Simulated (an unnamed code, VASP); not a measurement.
## Ta3N5 in two plane-wave programs

One calculation is typed for both programs; each brings its own data sets. How far apart do they land? The cell is taken from a series of runs on this material, whose earlier steps may have relaxed, scaled, displaced or heated it; both programs get it as it stands.

Main program and level: unnamed code; plane waves, with VASP 6.6.1 beside it; PBEsol, spin-orbit coupling.

### 1. The structure

Symmetry: Cmcm, No. 63, orthorhombic system. Conventional cell: a = 3.886 Å, b = 10.212 Å, c = 10.262 Å, α = 90.00°, β = 90.00°, γ = 90.00°. Nearest to Ta lie 6 N at 1.96 to 2.24 Å. Ta has 6 N at 2.04 to 2.14 Å nearest. Nearest to N lie 4 Ta at 2.03 to 2.24 Å. Nearest to N lie 3 Ta at 1.96 to 2.04 Å. Nearest to N lie 4 Ta at 2.06 to 2.22 Å. Farther neighbours and most contacts between anions are not listed.

As a file:

```cif
data_structure
_symmetry_space_group_name_H-M 'Cmcm'
_symmetry_Int_Tables_number 63
_cell_length_a 3.8862
_cell_length_b 10.2118
_cell_length_c 10.2624
_cell_angle_alpha 90.000
_cell_angle_beta 90.000
_cell_angle_gamma 90.000
_cell_volume 407.26
loop_
_atom_site_label
_atom_site_type_symbol
_atom_site_symmetry_multiplicity
_atom_site_Wyckoff_symbol
_atom_site_fract_x
_atom_site_fract_y
_atom_site_fract_z
_atom_site_occupancy
Ta1 Ta 8 f 0.00000 0.13455 0.94094 1
Ta2 Ta 4 c 0.50000 0.30290 0.75000 1
N1 N 8 f 0.00000 0.30862 0.42622 1
N2 N 8 f 0.00000 0.04701 0.38051 1
N3 N 4 c 0.00000 0.23678 0.75000 1
```

### 2. VASP: single point, PBEsol, spin-orbit coupling

With cell and atoms fixed, the geometry can't cause a difference; cores, projectors, grids and the points listed under the comparison can.

Lines of VASP's logs that name or quote its potential files are left out.

Input file INCAR:

```
SYSTEM = Ta3N5
PREC = Accurate
ENCUT = 520
EDIFF = 1E-06
NELM = 200
ISMEAR = 0
SIGMA = 0.01
LREAL = .FALSE.
ALGO = Normal
GGA = PS
LNONCOLLINEAR = .TRUE.
MAGMOM = 0 0 0 0 0 0 0 0 0 0 0 0 0 0 0 0 0 0 0 0 0 0 0 0 0 0 0 0 0 0 0 0 0 0 0 0 0 0 0 0 0 0 0 0 0 0 0 0
NBANDS = 148
GGA_COMPAT = .FALSE.
LASPH = .TRUE.
LSORBIT = .TRUE.
LMAXMIX = 4
LORBIT = 11
LWAVE = .FALSE.
LCHARG = .FALSE.
ISIF = 2
EFERMI = MIDGAP
```

Input file POSCAR:

```
Ta3N5
1.0
    1.9431000000     -5.1059000000      0.0000000000
    1.9431000000      5.1059000000      0.0000000000
    0.0000000000      0.0000000000     10.2624000000
Ta N
6 10
Direct
    0.8654500000      0.1345500000      0.4409400000
    0.1345500000      0.8654500000      0.9409400000
    0.1345500000      0.8654500000      0.5590600000
    0.8654500000      0.1345500000      0.0590600000
    0.1971000000      0.8029000000      0.2500000000
    0.8029000000      0.1971000000      0.7500000000
    0.6913800000      0.3086200000      0.9262200000
    0.3086200000      0.6913800000      0.4262200000
    0.3086200000      0.6913800000      0.0737800000
    0.6913800000      0.3086200000      0.5737800000
    0.9529900000      0.0470100000      0.8805100000
    0.0470100000      0.9529900000      0.3805100000
    0.0470100000      0.9529900000      0.1194900000
    0.9529900000      0.0470100000      0.6194900000
    0.7632200000      0.2367800000      0.2500000000
    0.2367800000      0.7632200000      0.7500000000
```

Input file KPOINTS:

```
Automatic mesh
0
Gamma
5 5 2
0 0 0
```

PAW data sets: Ta_pv and N (PBE family, release 64).

The run is started by

```bash
$ export OMP_NUM_THREADS=3
$ mpirun -np 1 vasp_ncl
```

Numbers of over 12 decimals in the logs are rounded to 6 here.

Log:

```text
[banner, memory and clock lines left out]
running    1 mpi-ranks, on    1 nodes
 distrk:  each k-point on    1 cores,    1 groups
 distr:  one band on    1 cores,    1 groups
 Offloading initialized ...    1 GPUs detected
 POSCAR found type information on POSCAR TaN
 POSCAR found :  2 types and      16 ions
|                                                                             |
|               ----> ADVICE to this user running VASP <----                  |
|                                                                             |
|     You enforced a specific xc type in the INCAR file but a different       |
|     [... a line on the potential file left out ...]
|     I HOPE YOU KNOW WHAT YOU ARE DOING!                                     |
|                                                                             |

 LDA part: xc-table for (Slater+PW92), standard interpolation
 POSCAR, INCAR and KPOINTS ok, starting setup
 FFT: planning ... GRIDC
 FFT: planning ... GRID_SOFT
 FFT: planning ... GRID
 WAVECAR not read
 entering main loop
       N       E                     dE             d eps       ncg     rms          rms(c)
DAV:   1     0.112385037293E+04    0.11239E+04   -0.62705E+04  5328   0.159E+03
DAV:   2    -0.108131431817E+03   -0.12320E+04   -0.11761E+04  6144   0.470E+02
DAV:   3    -0.215787752428E+03   -0.10766E+03   -0.10617E+03  6200   0.134E+02
DAV:   4    -0.219014149118E+03   -0.32264E+01   -0.32044E+01  6488   0.232E+01
DAV:   5    -0.219111294355E+03   -0.97145E-01   -0.96902E-01  6512   0.366E+00    0.767E+01
DAV:   6    -0.184297206759E+03    0.34814E+02   -0.20389E+02  6580   0.500E+01    0.282E+01
DAV:   7    -0.183487676095E+03    0.80953E+00   -0.11789E+01  6272   0.128E+01    0.168E+01
DAV:   8    -0.183228756350E+03    0.25892E+00   -0.83964E-01  6216   0.468E+00    0.153E+00
DAV:   9    -0.183221179634E+03    0.75767E-02   -0.99747E-02  6944   0.135E+00    0.621E-01
DAV:  10    -0.183221834162E+03   -0.65453E-03   -0.14270E-02  6288   0.482E-01    0.368E-01
DAV:  11    -0.183222240344E+03   -0.40618E-03   -0.21726E-03  6968   0.221E-01    0.183E-01
DAV:  12    -0.183222515126E+03   -0.27478E-03   -0.10354E-03  5992   0.139E-01    0.510E-02
DAV:  13    -0.183222564979E+03   -0.49853E-04   -0.19291E-04  6800   0.557E-02    0.251E-02
DAV:  14    -0.183222579698E+03   -0.14719E-04   -0.34426E-05  6520   0.257E-02    0.846E-03
DAV:  15    -0.183222585733E+03   -0.60354E-05   -0.71361E-06  5496   0.108E-02    0.363E-03
DAV:  16    -0.183222586816E+03   -0.10823E-05   -0.12730E-06  4400   0.396E-03    0.221E-03
DAV:  17    -0.183222587277E+03   -0.46135E-06   -0.59649E-07  3768   0.283E-03
   1 F= -.18322259E+03 E0= -.18322259E+03  d E =0.000000E+00  mag=     0.0000    -0.0000    -0.0000
```

OUTCAR, selected parts (step 2):

```text
ion  position               nearest neighbor table
   1  0.865  0.135  0.441-  12 1.96   8 2.03   8 2.03  14 2.04  15 2.22  10 2.24   3 3.00   6 3.24
                             5 3.25   5 3.25   3 3.29   3 3.29
   2  0.135  0.865  0.941-  11 1.96   7 2.03   7 2.03  13 2.04  16 2.22   9 2.24   4 3.00   5 3.24
                             6 3.25   6 3.25   4 3.29   4 3.29
   3  0.135  0.865  0.559-  14 1.96  10 2.03  10 2.03  12 2.04  16 2.22   8 2.24   1 3.00   5 3.24
                             6 3.25   6 3.25   1 3.29   1 3.29
   4  0.865  0.135  0.059-  13 1.96   9 2.03   9 2.03  11 2.04  15 2.22   7 2.24   2 3.00   6 3.24
                             5 3.25   5 3.25   2 3.29   2 3.29
   5  0.197  0.803  0.250-  12 2.04  13 2.04  15 2.06  15 2.06   9 2.14   8 2.14   3 3.24   2 3.24
                             1 3.25   1 3.25   4 3.25   4 3.25
   6  0.803  0.197  0.750-  11 2.04  14 2.04  16 2.06  16 2.06  10 2.14   7 2.14   4 3.24   1 3.24
                             2 3.25   2 3.25   3 3.25   3 3.25
   7  0.691  0.309  0.926-   2 2.03   2 2.03   6 2.14   4 2.24
   8  0.309  0.691  0.426-   1 2.03   1 2.03   5 2.14   3 2.24
   9  0.309  0.691  0.074-   4 2.03   4 2.03   5 2.14   2 2.24
  10  0.691  0.309  0.574-   3 2.03   3 2.03   6 2.14   1 2.24
  11  0.953  0.047  0.881-   2 1.96   6 2.04   4 2.04
  12  0.047  0.953  0.381-   1 1.96   5 2.04   3 2.04
  13  0.047  0.953  0.119-   4 1.96   5 2.04   2 2.04
  14  0.953  0.047  0.619-   3 1.96   6 2.04   1 2.04
  15  0.763  0.237  0.250-   5 2.06   5 2.06   4 2.22   1 2.22
  16  0.237  0.763  0.750-   6 2.06   6 2.06   3 2.22   2 2.22

  LATTYP: Found a base centered orthorhombic cell.
 ALAT       =     3.8862000000
 B/A-ratio  =     2.6277083012
 C/A-ratio  =     2.6407287324

 Subroutine GETGRP returns: Found  8 space group operations
 (whereof  4 operations were pure point group operations)

The static configuration has the point symmetry C_2h.
 The point group associated with its full space group is D_2h.

 Found     18 irreducible k-points:

   k-points           NKPTS =     18   k-points in BZ     NKDIM =     18   number of bands    NBANDS=    148

   dimension x,y,z NGX =    42 NGY =   42 NGZ =   80
   dimension x,y,z NGXF=    84 NGYF=   84 NGZF=  160

   ENCUT  =  520.0 eV  38.22 Ry    6.18 a.u.  10.16 10.16 19.08*2*pi/ulx,y,z

   NELECT =     116.0000    total number of electrons

 k-points in reciprocal lattice and weights: Automatic mesh
   0.00000000  0.00000000  0.00000000       0.020
   0.20000000  0.00000000  0.00000000       0.080
   0.40000000  0.00000000  0.00000000       0.080
   0.20000000  0.20000000  0.00000000       0.040
   0.40000000  0.20000000  0.00000000       0.080
  -0.40000000  0.20000000  0.00000000       0.080
  -0.20000000  0.20000000  0.00000000       0.040
   0.40000000  0.40000000  0.00000000       0.040
  -0.40000000  0.40000000  0.00000000       0.040
[...]
0.40000000  0.40000000  0.50000000       0.040
  -0.40000000  0.40000000  0.50000000       0.040

 average (electrostatic) potential at core
       1 -38.7481       2 -38.7481       3 -38.7481       4 -38.7481       5 -38.9167
       6 -38.9167       7 -63.6929       8 -63.6929       9 -63.6929      10 -63.6929
      11 -63.4940      12 -63.4940      13 -63.4940      14 -63.4940      15 -63.7592
      16 -63.7592

 E-fermi :   4.3822

 k-point     1 :       0.0000    0.0000    0.0000
  band No.  band energies     occupation
    ...
    112       3.3065      1.00000
    113       3.5080      1.00000
    114       3.5080      1.00000
    115       3.8077      1.00000
    116       3.8077      1.00000
    117       5.1684      0.00000
    118       5.1684      0.00000
    119       5.4766      0.00000
    120       5.4766      0.00000
    121       5.8756      0.00000
    ...

 k-point     2 :       0.2000    0.0000    0.0000
  band No.  band energies     occupation
    ...
    112       3.1210      1.00000
    113       3.1732      1.00000
    114       3.1732      1.00000
    115       3.7037      1.00000
    116       3.7037      1.00000
    117       5.7223      0.00000
    118       5.7223      0.00000
    119       6.0439      0.00000
    120       6.0439      0.00000
    121       6.3103      0.00000
    ...

 k-point     3 :       0.4000    0.0000    0.0000
  band No.  band energies     occupation
    ...
    112       2.8601      1.00000
    113       3.3073      1.00000
    114       3.3073      1.00000
    115       3.3809      1.00000
    116       3.3809      1.00000
    117       5.5056      0.00000
    118       5.5056      0.00000
    119       5.6944      0.00000
    120       5.6944      0.00000
    121       6.3917      0.00000
    ...

  Total       -0.7920247      0.5365379      0.0694274      0.0000000      0.0000000      0.0000000
  in kB       -6.2316480      4.2214783      0.5462542      0.0000000      0.0000000      0.0000000
  external PRESSURE =      -0.4879718 kB  Pullay stress =       0.0000000 kB

  energy-cutoff  :      520.00
  volume of cell :      203.63
      direct lattice vectors                 reciprocal lattice vectors
     1.943100000 -5.105900000  0.000000000     0.257320776 -0.097925929  0.000000000
     1.943100000  5.105900000  0.000000000     0.257320776  0.097925929 -0.000000000
     0.000000000  0.000000000 10.262400000    -0.000000000  0.000000000  0.097443093

 POSITION                                       TOTAL-FORCE (eV/Angst)
 -----------------------------------------------------------------------------------
      1.94310     -3.73190      4.52510         0.000000     -0.089370     -0.068805
      1.94310      3.73190      9.65630         0.000000      0.089370     -0.068805
      1.94310      3.73190      5.73730         0.000000      0.089370      0.068805
      1.94310     -3.73190      0.60610         0.000000     -0.089370      0.068805
      1.94310      3.09315      2.56560         0.000000     -0.186779     -0.000000
      1.94310     -3.09315      7.69680         0.000000      0.186779      0.000000
      1.94310     -1.95433      9.50524         0.000000      0.000776      0.051017
      1.94310      1.95433      4.37404         0.000000     -0.000776      0.051017
      1.94310      1.95433      0.75716         0.000000     -0.000776     -0.051017
      1.94310     -1.95433      5.88836         0.000000      0.000776     -0.051017
      1.94310     -4.62584      9.03615         0.000000     -0.112562     -0.009368
      1.94310      4.62584      3.90495         0.000000      0.112562     -0.009368
      1.94310      4.62584      1.22625         0.000000      0.112562      0.009368
      1.94310     -4.62584      6.35745         0.000000     -0.112562      0.009368
      1.94310     -2.68795      2.56560         0.000000     -0.005403      0.000000
      1.94310      2.68795      7.69680         0.000000      0.005403      0.000000
 -----------------------------------------------------------------------------------
    total drift:                               -0.000000      0.000000     -0.000000

  FREE ENERGIE OF THE ION-ELECTRON SYSTEM (eV)
  ---------------------------------------------------
  free  energy   TOTEN  =      -183.2225872772 eV

  energy  without entropy=     -183.2225872772  energy(sigma->0) =     -183.22258728

 Spin-Orbit-Coupling matrix elements
 Ion:    1  E_soc:     -1.2565054
 Ion:    2  E_soc:     -1.2565054
 Ion:    3  E_soc:     -1.2565054
 Ion:    4  E_soc:     -1.2565054
 Ion:    5  E_soc:     -1.2513583
 Ion:    6  E_soc:     -1.2513583
 Ion:    7  E_soc:     -0.0003971
 Ion:    8  E_soc:     -0.0003971
 Ion:    9  E_soc:     -0.0003971
 Ion:   10  E_soc:     -0.0003971
 Ion:   11  E_soc:     -0.0004249
 Ion:   12  E_soc:     -0.0004249
 Ion:   13  E_soc:     -0.0004249
 Ion:   14  E_soc:     -0.0004249
 Ion:   15  E_soc:     -0.0004181
 Ion:   16  E_soc:     -0.0004181

 total charge
# of ion       s       p       d       tot
------------------------------------------
    1        0.358   6.320   2.256   8.935
    2        0.358   6.320   2.256   8.935
    3        0.358   6.320   2.256   8.935
    4        0.358   6.320   2.256   8.935
    5        0.352   6.312   2.216   8.880
    6        0.352   6.312   2.216   8.880
    7        1.248   2.547   0.000   3.795
    8        1.248   2.547   0.000   3.795
    9        1.248   2.547   0.000   3.795
   10        1.248   2.547   0.000   3.795
   11        1.262   2.517   0.000   3.779
   12        1.262   2.517   0.000   3.779
   13        1.262   2.517   0.000   3.779
   14        1.262   2.517   0.000   3.779
   15        1.243   2.519   0.000   3.762
   16        1.243   2.519   0.000   3.762
--------------------------------------------------
tot         14.662  63.201  13.458  91.320

 magnetization (x)
# of ion       s       p       d       tot
------------------------------------------
    1       -0.000  -0.000  -0.000  -0.000
    2        0.000   0.000   0.000   0.000
    3       -0.000  -0.000  -0.000  -0.000
    4        0.000   0.000   0.000   0.000
    5        0.000   0.000   0.000   0.000
    6        0.000   0.000   0.000   0.000
    7        0.000   0.000   0.000   0.000
    8       -0.000  -0.000   0.000  -0.000
    9        0.000   0.000   0.000   0.000
   10       -0.000  -0.000   0.000  -0.000
   11       -0.000  -0.000   0.000  -0.000
   12        0.000   0.000   0.000   0.000
   13       -0.000  -0.000   0.000  -0.000
   14        0.000   0.000   0.000   0.000
   15        0.000   0.000   0.000   0.000
   16        0.000   0.000   0.000   0.000
--------------------------------------------------
tot          0.000   0.000   0.000   0.000

 magnetization (y)
# of ion       s       p       d       tot
------------------------------------------
    1        0.000   0.000   0.000   0.000
    2        0.000   0.000   0.000   0.000
    3        0.000   0.000   0.000   0.000
    4        0.000   0.000   0.000   0.000
    5        0.000   0.000   0.000   0.000
    6        0.000   0.000   0.000   0.000
    7        0.000   0.000   0.000   0.000
    8        0.000   0.000   0.000   0.000
    9        0.000   0.000   0.000   0.000
   10        0.000   0.000   0.000   0.000
   11        0.000   0.000   0.000   0.000
   12        0.000   0.000   0.000   0.000
   13        0.000   0.000   0.000   0.000
   14        0.000   0.000   0.000   0.000
   15        0.000   0.000   0.000   0.000
   16        0.000   0.000   0.000   0.000
--------------------------------------------------
tot          0.000   0.000   0.000   0.000

 magnetization (z)
# of ion       s       p       d       tot
------------------------------------------
    1        0.000   0.000   0.000   0.000
    2        0.000   0.000   0.000   0.000
    3        0.000   0.000   0.000   0.000
    4        0.000   0.000   0.000   0.000
    5        0.000   0.000   0.000   0.000
    6        0.000   0.000   0.000   0.000
    7        0.000   0.000   0.000   0.000
    8        0.000   0.000   0.000   0.000
    9        0.000   0.000   0.000   0.000
   10        0.000   0.000   0.000   0.000
   11        0.000   0.000   0.000   0.000
   12        0.000   0.000   0.000   0.000
   13        0.000   0.000   0.000   0.000
   14        0.000   0.000   0.000   0.000
   15        0.000   0.000   0.000   0.000
   16        0.000   0.000   0.000   0.000
--------------------------------------------------
tot          0.000   0.000   0.000   0.000

[... 3 further parts left out ...]
```

The gap is read on the k-mesh alone, so it is an upper bound where the band edges lie off the mesh. The PAW data sets were made with PBE, which is usual practice but a small mismatch for other functionals.

[end of part 1 of 2]

[Lines on the potential files, build, host, timing and source positions are cut from VASP's logs without a mark.]

[Logs are printed without paths, hosts, clocks, repeated set-up lines and the standing remarks that a program may print on its own settings, such as how far it seeks lower states.]

[Hosts, paths, dates, database ids (printed as entryN), source tags and the programs' standing remarks are cut or masked in the printed files.]

[VASP runs that did not converge can be left out without a line of their own.]
